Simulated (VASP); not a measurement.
# LaTl3 (Pm-3m) in VASP: further runs

Aim: see how the results for LaTl3 move with the level of theory and the settings. Levels: LDA, PBEsol. Tasks: single point.

Everything below comes from runs of VASP 6.6.1. Logs are shortened: lines on timing, memory, paths and dates and some standing lists are left out, and cuts for length are marked.

### 1 The cell of the first run

The structure is cubic, space group Pm-3m (No. 221). Conventional cell: a = 4.799 Å, b = 4.799 Å, c = 4.799 Å, α = 90.00°, β = 90.00°, γ = 90.00°. Within 4.5 Å of La (site symmetry m-3m) lie 12 Tl at 3.39 Å. Within 4.5 Å of Tl (site symmetry 4/mmm) lie 4 La at 3.39 Å and 8 Tl at 3.39 Å.

### 2 Single point, LDA

INCAR reads:

```
SYSTEM = LaTl3
ALGO = Normal
EDIFF = 1E-6
ENCUT = 520
ISIF = 2
ISMEAR = 1
LASPH = .TRUE.
LCHARG = .TRUE.
LELF = .TRUE.
LREAL = .FALSE.
LVHAR = .TRUE.
LWAVE = .FALSE.
NBANDS = 33
NELM = 100
PREC = Accurate
SIGMA = 0.3
```

KPOINTS reads:

```
k-points
0
G
  3 3 3
  0 0 0
```

POSCAR reads:

```
LaTl3
1.0
    4.7990000000      0.0000000000      0.0000000000
    0.0000000000      4.7990000000      0.0000000000
    0.0000000000      0.0000000000      4.7990000000
La Tl
1 3
Direct
    0.0000000000      0.0000000000      0.0000000000
    0.0000000000      0.5000000000      0.5000000000
    0.5000000000      0.0000000000      0.5000000000
    0.5000000000      0.5000000000      0.0000000000
```

Potentials or basis: VASP PAW LDA potentials, release 64 (La, Tl_d).

Launch:

```
$ cat potpaw_LDA.64/La/POTCAR potpaw_LDA.64/Tl_d/POTCAR > POTCAR
$ mpirun -np 1 vasp_std > vasp.out
```

OUTCAR:

```text
SYSTEM = LaTl3
   EDIFF = 1E-6
   ENCUT = 520
   ISIF = 2
   ISMEAR = 1
   LASPH = .TRUE.
   LREAL = .FALSE.
   NELM = 100
   PREC = Accurate

 ion  position               nearest neighbor table
   1  0.000  0.000  0.000-   2 3.39   3 3.39   4 3.39   2 3.39   3 3.39   2 3.39   4 3.39   2 3.39
                             3 3.39   4 3.39   3 3.39   4 3.39
   2  0.000  0.500  0.500-   1 3.39   3 3.39   4 3.39   1 3.39   4 3.39   1 3.39   3 3.39   1 3.39
                             3 3.39   4 3.39   4 3.39   3 3.39
   3  0.500  0.000  0.500-   1 3.39   2 3.39   4 3.39   1 3.39   4 3.39   2 3.39   4 3.39   4 3.39
                             1 3.39   2 3.39   1 3.39   2 3.39
   4  0.500  0.500  0.000-   1 3.39   2 3.39   3 3.39   2 3.39   3 3.39   1 3.39   3 3.39   3 3.39
                             1 3.39   2 3.39   2 3.39   1 3.39

  LATTYP: Found a simple cubic cell.
 ALAT       =     4.7990000000

  Lattice vectors:

 A1 = (   4.7990000000,   0.0000000000,   0.0000000000)
 A2 = (   0.0000000000,   4.7990000000,   0.0000000000)
 A3 = (   0.0000000000,   0.0000000000,   4.7990000000)

Analysis of symmetry for initial positions (statically):
=====================================================================
 Subroutine PRICEL returns:
 Original cell was already a primitive cell.

 Routine SETGRP: Setting up the symmetry group for a
 simple cubic supercell.

 Subroutine GETGRP returns: Found 48 space group operations
 (whereof 48 operations were pure point group operations)
 out of a pool of 48 trial point group operations.

The static configuration has the point symmetry O_h .

Analysis of symmetry for dynamics (positions and initial velocities):
=====================================================================
 Subroutine PRICEL returns:
 Original cell was already a primitive cell.

 Routine SETGRP: Setting up the symmetry group for a
 simple cubic supercell.

 Subroutine GETGRP returns: Found 48 space group operations
 (whereof 48 operations were pure point group operations)
 out of a pool of 48 trial point group operations.

The dynamic configuration has the point symmetry O_h .

 Subroutine INISYM returns: Found 48 space group operations
 (whereof 48 operations are pure point group operations),
 and found     1 'primitive' translations

----------------------------------------------------------------------------------------

                                     Primitive cell

  volume of cell :     110.5229
[... 72 lines left out ...]
   EDIFF  = 0.1E-05   stopping-criterion for ELM
   LREAL  =      F    real-space projection
   EDIFFG = 0.1E-04   stopping-criterion for IOM
   NSW    =      0    number of steps for IOM
   IBRION =     -1    ionic relax: 0-MD 1-quasi-New 2-CG
   NFREE  =      0    steps in history (QN), initial steepest desc. (CG)
   ISIF   =      2    stress and relaxation
   ISYM   =      2    0-nonsym 1-usesym 2-fastsym
   POTIM  = 0.5000    time-step for ionic-motion
   TEBEG  =    0.0;   TEEND  =   0.0 temperature during run
   PSTRESS=    0.0 pullay stress
   NELECT =      50.0000    total number of electrons
   NUPDOWN=      -1.0000    fix difference up-down
   EMIN   =  10.00;   EMAX   =-10.00  energy-range for DOS
   EFERMI =   0.00;   METHOD = LEGACY
   ISMEAR =     1;   SIGMA  =   0.30  broadening in eV -4-tet -1-fermi 0-gaus
   EFERMI_NEDOS =   21; number of points for ismear=-14 and -15
   IALGO  =     38    algorithm
   IMIX   =      4    mixing-type and parameters
     AMIX     =   0.40;   BMIX     =  1.00
     AMIX_MAG =   1.60;   BMIX_MAG =  1.00
  volume/ion in A,a.u.               =      27.63       186.46
  Fermi-wavevector in a.u.,A,eV,Ry     =   1.256746  2.374905 21.489175  1.579410
  Thomas-Fermi vector in A             =   2.390439
   LORBIT       =      0    0 simple, 1 ext, 2 COOP (PROOUT), +10 PAW based schemes
   GGA     = CA    functional components
   LHFCALC =     F    Hartree Fock is set to
   AEXX    =    0.0000 exact exchange contribution
   IVDW    =     0    specifies the selected vdW correction
   LEPSILON=     F    determine dielectric tensor
   LRPA    =     F    only Hartree local field effects (RPA)
 non-spin polarized calculation
 Methfessel and Paxton  Order N= 1 SIGMA  =   0.30
  energy-cutoff  :      520.00
  volume of cell :      110.52
 maximum number of plane-waves:      2984
 NGX is ok and might be reduce to    36
   NGX = 17   NGY = 17   NGZ = 17

 number of electron      50.0000026 magnetization

 Free energy of the ion-electron system (eV)
  ---------------------------------------------------
  ext. energy  EPLUGINS =         0.00000000
  ---------------------------------------------------
  free energy    TOTEN  =       -15.96194624 eV

  energy without entropy =      -15.95189459  energy(sigma->0) =      -15.95859569

 E-fermi :   7.5280     XC(G=0): -10.7911

 val. band max:        7.3984794010   @ k =   0.3333   0.0000   0.0000
 cond. band min:       7.5681533322   @ k =   0.3333   0.3333   0.0000
 fundamental gap:      0.1696739312
 Fermi energy:         7.5279950342

 k-point     1 :       0.0000    0.0000    0.0000
  band No.  band energies     occupation
      1     -25.0062      2.00000
      2      -8.7830      2.00000
      3      -8.7830      2.00000
      4      -8.7830      2.00000
      5      -4.0326      2.00000
      6      -4.0326      2.00000
[... 133 lines left out ...]
     32       9.4369     -0.00000
     33       9.5722     -0.00000

------------------------ aborting loop because EDIFF is reached ----------------------------------------

  FORCE on cell =-STRESS in cart. coord.  units (eV):
  Direction    XX          YY          ZZ          XY          YZ          ZX
  --------------------------------------------------------------------------------------
  -------------------------------------------------------------------------------------
  Total       -1.2655823     -1.2655823     -1.2655823      0.0000000      0.0000000      0.0000000
  in kB      -18.3463105    -18.3463105    -18.3463105      0.0000000      0.0000000      0.0000000
  external PRESSURE =     -18.3463105 kB  Pullay stress =       0.0000000 kB

 VOLUME and BASIS-vectors are now :
 -----------------------------------------------------------------------------
  energy-cutoff  :      520.00
  volume of cell :      110.52
      direct lattice vectors                 reciprocal lattice vectors
     4.799000000  0.000000000  0.000000000     0.208376745  0.000000000  0.000000000
     0.000000000  4.799000000  0.000000000     0.000000000  0.208376745  0.000000000
     0.000000000  0.000000000  4.799000000     0.000000000  0.000000000  0.208376745

 POSITION                                       TOTAL-FORCE (eV/Angst)
 -----------------------------------------------------------------------------------
      0.00000      0.00000      0.00000         0.000000      0.000000      0.000000
      0.00000      2.39950      2.39950         0.000000      0.000000      0.000000
      2.39950      0.00000      2.39950         0.000000      0.000000      0.000000
      2.39950      2.39950      0.00000         0.000000      0.000000      0.000000
 -----------------------------------------------------------------------------------
    total drift:                                0.000000      0.000000      0.000000

  FREE ENERGIE OF THE ION-ELECTRON SYSTEM (eV)
  ---------------------------------------------------
  free  energy   TOTEN  =       -15.9619462435 eV

  energy  without entropy=      -15.9518945940  energy(sigma->0) =      -15.95859569
```

OSZICAR:

```text
N       E                     dE             d eps       ncg     rms          rms(c)
DAV:   1     0.460395607129E+03    0.46040E+03   -0.22089E+04   288   0.199E+03
DAV:   2     0.398084842419E+02   -0.42059E+03   -0.37061E+03   289   0.371E+02
DAV:   3    -0.129031130225E+02   -0.52712E+02   -0.49497E+02   289   0.139E+02
DAV:   4    -0.163153174837E+02   -0.34122E+01   -0.33260E+01   439   0.307E+01
DAV:   5    -0.164739253624E+02   -0.15861E+00   -0.15769E+00   392   0.495E+00    0.516E+00
DAV:   6    -0.160124566955E+02    0.46147E+00   -0.19719E+00   382   0.860E+00    0.375E+00
DAV:   7    -0.159766357852E+02    0.35821E-01   -0.11999E-01   415   0.230E+00    0.233E+00
DAV:   8    -0.159629065488E+02    0.13729E-01   -0.32030E-02   408   0.108E+00    0.303E-01
DAV:   9    -0.159620036418E+02    0.90291E-03   -0.56883E-03   446   0.529E-01    0.779E-02
DAV:  10    -0.159619422423E+02    0.61399E-04   -0.34638E-04   408   0.118E-01    0.130E-02
DAV:  11    -0.159619516323E+02   -0.93900E-05   -0.83003E-05   432   0.426E-02    0.848E-03
DAV:  12    -0.159619461418E+02    0.54904E-05   -0.25526E-05   390   0.295E-02    0.170E-03
DAV:  13    -0.159619462435E+02   -0.10165E-06   -0.89710E-07   224   0.505E-03
   1 F= -.15961946E+02 E0= -.15958596E+02  d E =-.100516E-01
```

stdout:

```text
POSCAR found type information on POSCAR LaTl
 POSCAR found :  2 types and       4 ions
 scaLAPACK will be used
 LDA part: xc-table for (Slater(with rela. corr.)+CA(PZ))
 , standard interpolation
 POSCAR, INCAR and KPOINTS ok, starting setup
 FFT: planning ... GRIDC
 FFT: planning ... GRID_SOFT
 FFT: planning ... GRID
 WAVECAR not read
 entering main loop
```

Wall time 8 s (1 thread of Intel Xeon 6975P-C (Granite Rapids), shared host); peak memory 0.18 GiB.

Results:

| Item | Value |
| --- | --- |
| Free energy | -15.9619 eV |
| Pressure | -1.8 GPa |
| Band gap on the k mesh | zero (band 25 reaches 7.57 eV, above the bottom of band 26 at 7.23 eV) |

Caveat: the k points lie up to 0.44 Å⁻¹ apart; spin-orbit coupling is left out, which moves the levels of the heavy elements.

### 3 Single point, PBEsol

INCAR reads:

```
SYSTEM = LaTl3
PREC     = Accurate       ! precision mode
ENCUT    = 520            ! plane-wave cutoff, eV
EDIFF    = 1E-6           ! SCF threshold, eV
ISMEAR   = 1              ! smearing method
SIGMA    = 0.3            ! smearing width, eV
LREAL    = .FALSE.        ! projectors in reciprocal space
LASPH    = .TRUE.         ! aspherical terms in the spheres
NELM     = 80             ! most SCF steps
ALGO     = Normal         ! electronic algorithm
ISIF     = 2              ! what is computed and relaxed
LWAVE    = .FALSE.        ! write WAVECAR
LCHARG   = .FALSE.        ! write CHGCAR
GGA      = PS             ! functional
NBANDS   = 33             ! bands
```

KPOINTS reads:

```
Automatic mesh
0
G
  3 3 3
  0 0 0
```

POSCAR is that of step 2.

Potentials or basis: VASP PAW PBE potentials, release 64 (La, Tl_d).

Launch:

```
$ cat potpaw_PBE.64/La/POTCAR potpaw_PBE.64/Tl_d/POTCAR > POTCAR
$ mpirun -np 1 vasp_std > vasp.out
```

It took 11 s on 1 thread of Intel Xeon 6975P-C (Granite Rapids), shared host; peak memory 0.2 GiB.

It converged, with:

* Free energy: -14.7179 eV
* Pressure: -0.1 GPa
* Band gap on the k mesh: zero (band 25 reaches 7.65 eV, above the bottom of band 26 at 7.31 eV)

Levels at points of the mesh, in eV from the Fermi level:
| k point | band 21 | band 22 | band 23 | band 24 | band 25 | band 26 | band 27 | band 28 | band 29 | band 30 |
| --- | --- | --- | --- | --- | --- | --- | --- | --- | --- | --- |
| (0.00, 0.00, 0.00) | -3.88 | -3.88 | -0.74 | -0.74 | -0.74 | 1.64 | 1.64 | 1.64 | 2.11 | 2.37 |

Caveat: the k points lie up to 0.44 Å⁻¹ apart; the PAW data sets were made with another functional, which shifts forces and pressure a little; spin-orbit coupling is left out, which moves the levels of the heavy elements.
